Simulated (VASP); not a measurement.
# HfW2 (Fd-3m) in VASP: single point with r2SCAN

Aim: the single point of HfW2 with r2SCAN.

Everything below comes from runs of VASP 6.6.1. Logs are shortened: lines on timing, memory, paths and dates and some standing lists are left out, and cuts for length are marked.

## 1. The cell of the first run

The structure is cubic, space group Fd-3m (No. 227). Conventional cell: a = 7.642 Å, b = 7.642 Å, c = 7.642 Å, α = 90.00°, β = 90.00°, γ = 90.00°. Within 4.2 Å of Hf (site symmetry -43m) lie 12 W at 3.17 Å and 4 Hf at 3.31 Å. W (site symmetry -3m) has 6 W at 2.70 Å and 6 Hf at 3.17 Å within 3.6 Å.

## 2. Single point, r2SCAN

The input, POSCAR:

```
HfW2
1.0
    0.0000000000      3.8210190000      3.8210190000
    3.8210190000      0.0000000000      3.8210190000
    3.8210190000      3.8210190000      0.0000000000
Hf W
2 4
Direct
    0.0000000000      0.0000000000      0.0000000000
    0.2500000000      0.2500000000      0.2500000000
    0.6250000000      0.6250000000      0.6250000000
    0.1250000000      0.6250000000      0.6250000000
    0.6250000000      0.6250000000      0.1250000000
    0.6250000000      0.1250000000      0.6250000000
```

The input, INCAR.step1:

```
PREC     = Accurate       # precision mode
ENCUT    = 520            # plane-wave cutoff, eV
ISMEAR   = -1             # smearing method
SIGMA    = 0.1            # smearing width, eV
LREAL    = F              # projectors in reciprocal space
LASPH    = T              # aspherical terms in the spheres
NELM     = 60             # most SCF steps
NBANDS   = 47             # bands
GGA      = PE             # functional
ALGO     = Normal         # electronic algorithm
EDIFF    = 1E-4           # SCF threshold, eV
LWAVE    = T              # write WAVECAR
LCHARG   = F              # write CHGCAR
```

The input, INCAR.step2:

```
PREC     = Accurate       # precision mode
ENCUT    = 520            # plane-wave cutoff, eV
EDIFF    = 1E-6           # SCF threshold, eV
ISMEAR   = -1             # smearing method
SIGMA    = 0.1            # smearing width, eV
LREAL    = F              # projectors in reciprocal space
LASPH    = T              # aspherical terms in the spheres
NELM     = 60             # most SCF steps
ALGO     = Normal         # electronic algorithm
ISIF     = 2              # what is computed and relaxed
LWAVE    = F              # write WAVECAR
LCHARG   = T              # write CHGCAR
METAGGA  = R2SCAN         # meta-GGA
LMIXTAU  = T            
LELF     = T              # ELF
LVHAR    = T            
NBANDS   = 47             # bands
ISTART   = 1
```

The input, KPOINTS:

```
Automatic mesh
0
Gamma
  4 4 4
```

Potentials or basis: VASP PAW PBE potentials, release 64 (Hf_pv, W_sv).

On the command line:

```
$ cat potpaw_PBE.64/Hf_pv/POTCAR potpaw_PBE.64/W_sv/POTCAR > POTCAR
$ cp INCAR.step1 INCAR
$ mpirun -np 1 vasp_std > vasp.out
$ cp INCAR.step2 INCAR
$ mpirun -np 1 vasp_std > vasp.out
```

OUTCAR:

```text
PREC = Accurate
   ENCUT = 520
   EDIFF = 1E-6
   ISMEAR = -1
   LREAL = F
   LASPH = T
   NELM = 60
   ISIF = 2
   METAGGA = R2SCAN
   ISTART = 1

 ion  position               nearest neighbor table
   1  0.000  0.000  0.000-   3 3.17   5 3.17   6 3.17   3 3.17   4 3.17   5 3.17   3 3.17   4 3.17
                             6 3.17   4 3.17   5 3.17   6 3.17   2 3.31   2 3.31   2 3.31   2 3.31
   2  0.250  0.250  0.250-   4 3.17   5 3.17   6 3.17   3 3.17   4 3.17   6 3.17   3 3.17   4 3.17
                             5 3.17   3 3.17   5 3.17   6 3.17   1 3.31   1 3.31   1 3.31   1 3.31
   3  0.625  0.625  0.625-   4 2.70   5 2.70   6 2.70   5 2.70   6 2.70   4 2.70   1 3.17   2 3.17
                             1 3.17   2 3.17   1 3.17   2 3.17
   4  0.125  0.625  0.625-   3 2.70   5 2.70   6 2.70   3 2.70   5 2.70   6 2.70   2 3.17   1 3.17
                             1 3.17   2 3.17   2 3.17   1 3.17
   5  0.625  0.625  0.125-   3 2.70   3 2.70   4 2.70   6 2.70   6 2.70   4 2.70   1 3.17   2 3.17
                             1 3.17   2 3.17   1 3.17   2 3.17
   6  0.625  0.125  0.625-   3 2.70   5 2.70   3 2.70   4 2.70   5 2.70   4 2.70   2 3.17   1 3.17
                             2 3.17   2 3.17   1 3.17   1 3.17

  LATTYP: Found a face centered cubic cell.
 ALAT       =     7.6420380000

  Lattice vectors:

 A1 = (   0.0000000000,   3.8210190000,   3.8210190000)
 A2 = (   3.8210190000,   0.0000000000,   3.8210190000)
 A3 = (   3.8210190000,   3.8210190000,   0.0000000000)

Analysis of symmetry for initial positions (statically):
=====================================================================
 Subroutine PRICEL returns:
 Original cell was already a primitive cell.

 Routine SETGRP: Setting up the symmetry group for a
 face centered cubic supercell.

 Subroutine GETGRP returns: Found 48 space group operations
 (whereof 24 operations were pure point group operations)
 out of a pool of 48 trial point group operations.

The static configuration has the point symmetry T_d .
 The point group associated with its full space group is O_h .

Analysis of symmetry for dynamics (positions and initial velocities):
=====================================================================
 Subroutine PRICEL returns:
 Original cell was already a primitive cell.

 Routine SETGRP: Setting up the symmetry group for a
 face centered cubic supercell.

 Subroutine GETGRP returns: Found 48 space group operations
 (whereof 24 operations were pure point group operations)
 out of a pool of 48 trial point group operations.

The dynamic configuration has the point symmetry T_d .
 The point group associated with its full space group is O_h .

 Subroutine INISYM returns: Found 48 space group operations
[... 93 lines left out ...]
   NFREE  =      0    steps in history (QN), initial steepest desc. (CG)
   ISIF   =      2    stress and relaxation
   ISYM   =      2    0-nonsym 1-usesym 2-fastsym
   POTIM  = 0.5000    time-step for ionic-motion
   TEBEG  =    0.0;   TEEND  =   0.0 temperature during run
   PSTRESS=    0.0 pullay stress
   NELECT =      76.0000    total number of electrons
   NUPDOWN=      -1.0000    fix difference up-down
   EMIN   =  10.00;   EMAX   =-10.00  energy-range for DOS
   EFERMI =   0.00;   METHOD = LEGACY
   ISMEAR =    -1;   SIGMA  =   0.10  broadening in eV -4-tet -1-fermi 0-gaus
   EFERMI_NEDOS =   21; number of points for ismear=-14 and -15
   IALGO  =     38    algorithm
   IMIX   =      4    mixing-type and parameters
     AMIX     =   0.40;   BMIX     =  1.00
     AMIX_MAG =   1.60;   BMIX_MAG =  1.00
  volume/ion in A,a.u.               =      18.60       125.49
  Fermi-wavevector in a.u.,A,eV,Ry     =   1.440423  2.722006 28.229634  2.074820
  Thomas-Fermi vector in A             =   2.559169
   LORBIT       =      0    0 simple, 1 ext, 2 COOP (PROOUT), +10 PAW based schemes
   METAGGA = R2SCAN    functional components
   LHFCALC =     F    Hartree Fock is set to
   AEXX    =    0.0000 exact exchange contribution
   IVDW    =     0    specifies the selected vdW correction
   LEPSILON=     F    determine dielectric tensor
   LRPA    =     F    only Hartree local field effects (RPA)
 non-spin polarized calculation
  energy-cutoff  :      520.00
  volume of cell :      111.58
 maximum number of plane-waves:      3028
   NGX = 21   NGY = 21   NGZ = 21

 number of electron      76.0000006 magnetization

 Free energy of the ion-electron system (eV)
  ---------------------------------------------------
  ext. energy  EPLUGINS =         0.00000000
  ---------------------------------------------------
  free energy    TOTEN  =      -296.85242416 eV

  energy without entropy =     -296.81029983  energy(sigma->0) =     -296.83136200

 E-fermi :   7.7292     XC(G=0): -13.6167

 val. band max:        7.7091109891   @ k =   0.0000   0.0000   0.0000
 cond. band min:       8.0853197146   @ k =   0.5000   0.2500   0.0000
 fundamental gap:      0.3762087255
 Fermi energy:         7.7292325260

 k-point     1 :       0.0000    0.0000    0.0000
  band No.  band energies     occupation
      1     -67.7787      2.00000
      2     -67.6208      2.00000
      3     -67.6208      2.00000
      4     -67.6208      2.00000
      5     -32.3905      2.00000
      6     -31.6744      2.00000
[... 389 lines left out ...]
     46      10.9183      0.00000
     47      11.4509      0.00000

------------------------ aborting loop because EDIFF is reached ----------------------------------------

  FORCE on cell =-STRESS in cart. coord.  units (eV):
  Direction    XX          YY          ZZ          XY          YZ          ZX
  --------------------------------------------------------------------------------------
  -------------------------------------------------------------------------------------
  Total       -3.6896451     -3.6896451     -3.6896451      0.0000000      0.0000000      0.0000000
  in kB      -52.9819070    -52.9819070    -52.9819070      0.0000000      0.0000000      0.0000000
  external PRESSURE =     -52.9819070 kB  Pullay stress =       0.0000000 kB

 VOLUME and BASIS-vectors are now :
 -----------------------------------------------------------------------------
  energy-cutoff  :      520.00
  volume of cell :      111.58
      direct lattice vectors                 reciprocal lattice vectors
     0.000000000  3.821019000  3.821019000    -0.130855146  0.130855146  0.130855146
     3.821019000  0.000000000  3.821019000     0.130855146 -0.130855146  0.130855146
     3.821019000  3.821019000  0.000000000     0.130855146  0.130855146 -0.130855146

 POSITION                                       TOTAL-FORCE (eV/Angst)
 -----------------------------------------------------------------------------------
      0.00000      0.00000      0.00000         0.000000     -0.000000     -0.000000
      1.91051      1.91051      1.91051         0.000000      0.000000      0.000000
      4.77627      4.77627      4.77627        -0.000000      0.000000     -0.000000
      4.77627      2.86576      2.86576        -0.000000      0.000000     -0.000000
      2.86576      2.86576      4.77627        -0.000000      0.000000     -0.000000
      2.86576      4.77627      2.86576        -0.000000      0.000000     -0.000000
 -----------------------------------------------------------------------------------
    total drift:                                0.000000      0.000000      0.000000

  FREE ENERGIE OF THE ION-ELECTRON SYSTEM (eV)
  ---------------------------------------------------
  free  energy   TOTEN  =      -296.8524241626 eV

  energy  without entropy=     -296.8102998319  energy(sigma->0) =     -296.83136200
```

OUTCAR.step1:

```text
PREC = Accurate
   ENCUT = 520
   ISMEAR = -1
   LREAL = F
   LASPH = T
[... 623 lines left out ...]
      4.77627      4.77627      4.77627        -0.000000     -0.000000      0.000000
      4.77627      2.86576      2.86576        -0.000000     -0.000000      0.000000
      2.86576      2.86576      4.77627        -0.000000     -0.000000      0.000000
      2.86576      4.77627      2.86576        -0.000000     -0.000000      0.000000
 -----------------------------------------------------------------------------------
    total drift:                                0.000000      0.000000      0.000000

  FREE ENERGIE OF THE ION-ELECTRON SYSTEM (eV)
  ---------------------------------------------------
  free  energy   TOTEN  =       -72.7972424120 eV

  energy  without entropy=      -72.7475159736  energy(sigma->0) =      -72.77237919
```

OSZICAR.step1:

```text
N       E                     dE             d eps       ncg     rms          rms(c)
DAV:   1     0.862440507319E+03    0.86244E+03   -0.43779E+04   776   0.177E+03
DAV:   2    -0.185037149983E+02   -0.88094E+03   -0.85893E+03   760   0.547E+02
DAV:   3    -0.741779896623E+02   -0.55674E+02   -0.52964E+02   902   0.124E+02
DAV:   4    -0.760566237443E+02   -0.18786E+01   -0.18454E+01   920   0.202E+01
DAV:   5    -0.760929799371E+02   -0.36356E-01   -0.36242E-01   939   0.286E+00    0.824E+01
DAV:   6    -0.735792956943E+02    0.25137E+01   -0.29943E+00   861   0.107E+01    0.455E+01
DAV:   7    -0.728197787746E+02    0.75952E+00   -0.33455E+00   860   0.997E+00    0.974E+00
DAV:   8    -0.728106960092E+02    0.90828E-02   -0.22656E-01   930   0.215E+00    0.271E+00
DAV:   9    -0.727975107966E+02    0.13185E-01   -0.67067E-02   947   0.115E+00    0.572E-01
DAV:  10    -0.727972787072E+02    0.23209E-03   -0.16910E-03   880   0.199E-01    0.162E-01
DAV:  11    -0.727972424120E+02    0.36295E-04   -0.41505E-04   785   0.116E-01
   1 F= -.72797242E+02 E0= -.72772379E+02  d E =-.497264E-01
```

It took 2.3 min on 1 thread of Intel Xeon Platinum 8259CL at 2.50GHz (Skylake/Cascade Lake), shared host; peak memory 0.27 GiB.

What came out:

```
Free energy            : -296.8524 eV
Pressure               : -5.3 GPa
Band gap on the k mesh : zero (bands 38 and 39 overlap by 1.82 eV)
```

Caveat: the cell stands under tension; the PAW data sets were made with another functional, which shifts forces and pressure a little; spin-orbit coupling is left out, which moves the levels of the heavy elements.

The gap in the log of VASP goes by the Fermi energy; the results here count the filled bands.